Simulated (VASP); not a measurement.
# YbAl3 (Pm-3m) in VASP: single point with PBEsol

Aim: the single point of YbAl3 with PBEsol.

Everything below comes from runs of VASP 6.6.1. Logs are shortened: lines on timing, memory, paths and dates and some standing lists are left out, and cuts for length are marked.

## 1. The cell of the first run

Symmetry: Pm-3m, No. 221, cubic system. Conventional cell: a = 4.292 Å, b = 4.292 Å, c = 4.292 Å, α = 90.00°, β = 90.00°, γ = 90.00°. Yb (site symmetry m-3m) has 12 Al at 3.03 Å within 4.0 Å. Al (site symmetry 4/mmm) has 4 Yb at 3.03 Å and 8 Al at 3.03 Å within 4.0 Å.

## 2. Single point, PBEsol

INCAR reads:

```
SYSTEM = YbAl3
PREC = Accurate
ENCUT = 520
EDIFF = 1E-6
ISMEAR = 0
SIGMA = 0.05
LREAL = .FALSE.
LASPH = .TRUE.
NELM = 100
ALGO = Normal
ISIF = 2
LWAVE = .FALSE.
LCHARG = .FALSE.
GGA = PS
NBANDS = 24
```

KPOINTS reads:

```
regular mesh
0
G
  7 7 7
  0 0 0
```

POSCAR reads:

```
YbAl3
1.0
    4.2921000000      0.0000000000      0.0000000000
    0.0000000000      4.2921000000      0.0000000000
    0.0000000000      0.0000000000      4.2921000000
Yb Al
1 3
Direct
    0.0000000000      0.0000000000      0.0000000000
    0.0000000000      0.5000000000      0.5000000000
    0.5000000000      0.5000000000      0.0000000000
    0.5000000000      0.0000000000      0.5000000000
```

Potentials or basis: VASP PAW PBE potentials, release 64 (Yb, Al).

Started as:

```
cat potpaw_PBE.64/Yb/POTCAR potpaw_PBE.64/Al/POTCAR > POTCAR
mpirun -np 1 vasp_std > vasp.out
```

OUTCAR:

```text
SYSTEM = YbAl3
   PREC = Accurate
   ENCUT = 520
   EDIFF = 1E-6
   ISMEAR = 0
   LREAL = .FALSE.
   LASPH = .TRUE.
   NELM = 100
   ISIF = 2
   GGA = PS

 ion  position               nearest neighbor table
   1  0.000  0.000  0.000-   2 3.03   3 3.03   4 3.03   2 3.03   4 3.03   2 3.03   3 3.03   2 3.03
                             3 3.03   4 3.03   4 3.03   3 3.03
   2  0.000  0.500  0.500-   1 3.03   3 3.03   4 3.03   1 3.03   3 3.03   1 3.03   4 3.03   1 3.03
                             3 3.03   4 3.03   3 3.03   4 3.03
   3  0.500  0.500  0.000-   1 3.03   2 3.03   4 3.03   2 3.03   4 3.03   1 3.03   4 3.03   4 3.03
                             1 3.03   2 3.03   2 3.03   1 3.03
   4  0.500  0.000  0.500-   1 3.03   2 3.03   3 3.03   1 3.03   3 3.03   2 3.03   3 3.03   3 3.03
                             1 3.03   2 3.03   1 3.03   2 3.03

  LATTYP: Found a simple cubic cell.
 ALAT       =     4.2921000000

  Lattice vectors:

 A1 = (   4.2921000000,   0.0000000000,   0.0000000000)
 A2 = (   0.0000000000,   4.2921000000,   0.0000000000)
 A3 = (   0.0000000000,   0.0000000000,   4.2921000000)

Analysis of symmetry for initial positions (statically):
=====================================================================
 Subroutine PRICEL returns:
 Original cell was already a primitive cell.

 Routine SETGRP: Setting up the symmetry group for a
 simple cubic supercell.

 Subroutine GETGRP returns: Found 48 space group operations
 (whereof 48 operations were pure point group operations)
 out of a pool of 48 trial point group operations.

The static configuration has the point symmetry O_h .

Analysis of symmetry for dynamics (positions and initial velocities):
=====================================================================
 Subroutine PRICEL returns:
 Original cell was already a primitive cell.

 Routine SETGRP: Setting up the symmetry group for a
 simple cubic supercell.

 Subroutine GETGRP returns: Found 48 space group operations
 (whereof 48 operations were pure point group operations)
 out of a pool of 48 trial point group operations.

The dynamic configuration has the point symmetry O_h .

 Subroutine INISYM returns: Found 48 space group operations
 (whereof 48 operations are pure point group operations),
 and found     1 'primitive' translations

----------------------------------------------------------------------------------------

                                     Primitive cell

  volume of cell :      79.0696

  direct lattice vectors                    reciprocal lattice vectors
     4.292100000  0.000000000  0.000000000     0.232986184  0.000000000  0.000000000
[... 90 lines left out ...]
   NFREE  =      0    steps in history (QN), initial steepest desc. (CG)
   ISIF   =      2    stress and relaxation
   ISYM   =      2    0-nonsym 1-usesym 2-fastsym
   POTIM  = 0.5000    time-step for ionic-motion
   TEBEG  =    0.0;   TEEND  =   0.0 temperature during run
   PSTRESS=    0.0 pullay stress
   NELECT =      33.0000    total number of electrons
   NUPDOWN=      -1.0000    fix difference up-down
   EMIN   =  10.00;   EMAX   =-10.00  energy-range for DOS
   EFERMI =   0.00;   METHOD = LEGACY
   ISMEAR =     0;   SIGMA  =   0.05  broadening in eV -4-tet -1-fermi 0-gaus
   EFERMI_NEDOS =   21; number of points for ismear=-14 and -15
   IALGO  =     38    algorithm
   IMIX   =      4    mixing-type and parameters
     AMIX     =   0.40;   BMIX     =  1.00
     AMIX_MAG =   1.60;   BMIX_MAG =  1.00
  volume/ion in A,a.u.               =      19.77       133.40
  Fermi-wavevector in a.u.,A,eV,Ry     =   1.223422  2.311932 20.364678  1.496762
  Thomas-Fermi vector in A             =   2.358534
   LORBIT       =      0    0 simple, 1 ext, 2 COOP (PROOUT), +10 PAW based schemes
   GGA     = PS    functional components
   LHFCALC =     F    Hartree Fock is set to
   AEXX    =    0.0000 exact exchange contribution
   IVDW    =     0    specifies the selected vdW correction
   LEPSILON=     F    determine dielectric tensor
   LRPA    =     F    only Hartree local field effects (RPA)
 non-spin polarized calculation
 Gauss-broadening in eV      SIGMA  =   0.05
  energy-cutoff  :      520.00
  volume of cell :       79.07
 maximum number of plane-waves:      2158
 NGX is ok and might be reduce to    32
   NGX = 15   NGY = 15   NGZ = 15

 number of electron      33.0000022 magnetization

 Free energy of the ion-electron system (eV)
  ---------------------------------------------------
  ext. energy  EPLUGINS =         0.00000000
  ---------------------------------------------------
  free energy    TOTEN  =       -17.61696554 eV

  energy without entropy =      -17.61532741  energy(sigma->0) =      -17.61614647

 E-fermi :   5.3251     XC(G=0): -10.3878

 val. band max:        5.1653498625   @ k =   0.4286   0.4286   0.0000
 cond. band min:       5.3636864116   @ k =   0.4286   0.2857   0.2857
 fundamental gap:      0.1983365491
 Fermi energy:         5.3251403034

 k-point     1 :       0.0000    0.0000    0.0000
  band No.  band energies     occupation
      1     -45.8756      2.00000
      2     -18.1664      2.00000
      3     -18.1664      2.00000
      4     -18.1664      2.00000
      5      -3.8018      2.00000
      6       2.9503      2.00000
[... 529 lines left out ...]
     23      11.9173      0.00000
     24      11.9445      0.00000

------------------------ aborting loop because EDIFF is reached ----------------------------------------

  FORCE on cell =-STRESS in cart. coord.  units (eV):
  Direction    XX          YY          ZZ          XY          YZ          ZX
  --------------------------------------------------------------------------------------
  -------------------------------------------------------------------------------------
  Total       -2.4968955     -2.4968955     -2.4968955      0.0000000     -0.0000000      0.0000000
  in kB      -50.5942836    -50.5942836    -50.5942836      0.0000000     -0.0000000      0.0000000
  external PRESSURE =     -50.5942836 kB  Pullay stress =       0.0000000 kB

 VOLUME and BASIS-vectors are now :
 -----------------------------------------------------------------------------
  energy-cutoff  :      520.00
  volume of cell :       79.07
      direct lattice vectors                 reciprocal lattice vectors
     4.292100000  0.000000000  0.000000000     0.232986184  0.000000000  0.000000000
     0.000000000  4.292100000  0.000000000     0.000000000  0.232986184  0.000000000
     0.000000000  0.000000000  4.292100000     0.000000000  0.000000000  0.232986184

 POSITION                                       TOTAL-FORCE (eV/Angst)
 -----------------------------------------------------------------------------------
      0.00000      0.00000      0.00000         0.000000      0.000000      0.000000
      0.00000      2.14605      2.14605         0.000000      0.000000      0.000000
      2.14605      2.14605      0.00000         0.000000      0.000000      0.000000
      2.14605      0.00000      2.14605         0.000000      0.000000      0.000000
 -----------------------------------------------------------------------------------
    total drift:                               -0.000000      0.000000      0.000000

  FREE ENERGIE OF THE ION-ELECTRON SYSTEM (eV)
  ---------------------------------------------------
  free  energy   TOTEN  =       -17.6169655391 eV

  energy  without entropy=      -17.6153274069  energy(sigma->0) =      -17.61614647
```

Run time: 27 s. Hardware: 1 thread of Intel Xeon 6975P-C (Granite Rapids), shared host; peak memory 0.2 GiB.

What came out:

```yaml
Free_energy: -17.6170 eV
Pressure: -5.1 GPa
Band_gap_on_the_k_mesh: zero (an odd number of electrons rules out a gap without spin polarisation)
```

Caveat: the cell stands under tension; the PAW data sets were made with another functional, which shifts forces and pressure a little; spin-orbit coupling is left out, which moves the levels of the heavy elements. Spin polarisation is off, so any magnetic state and its effect on volume and gap are missing.
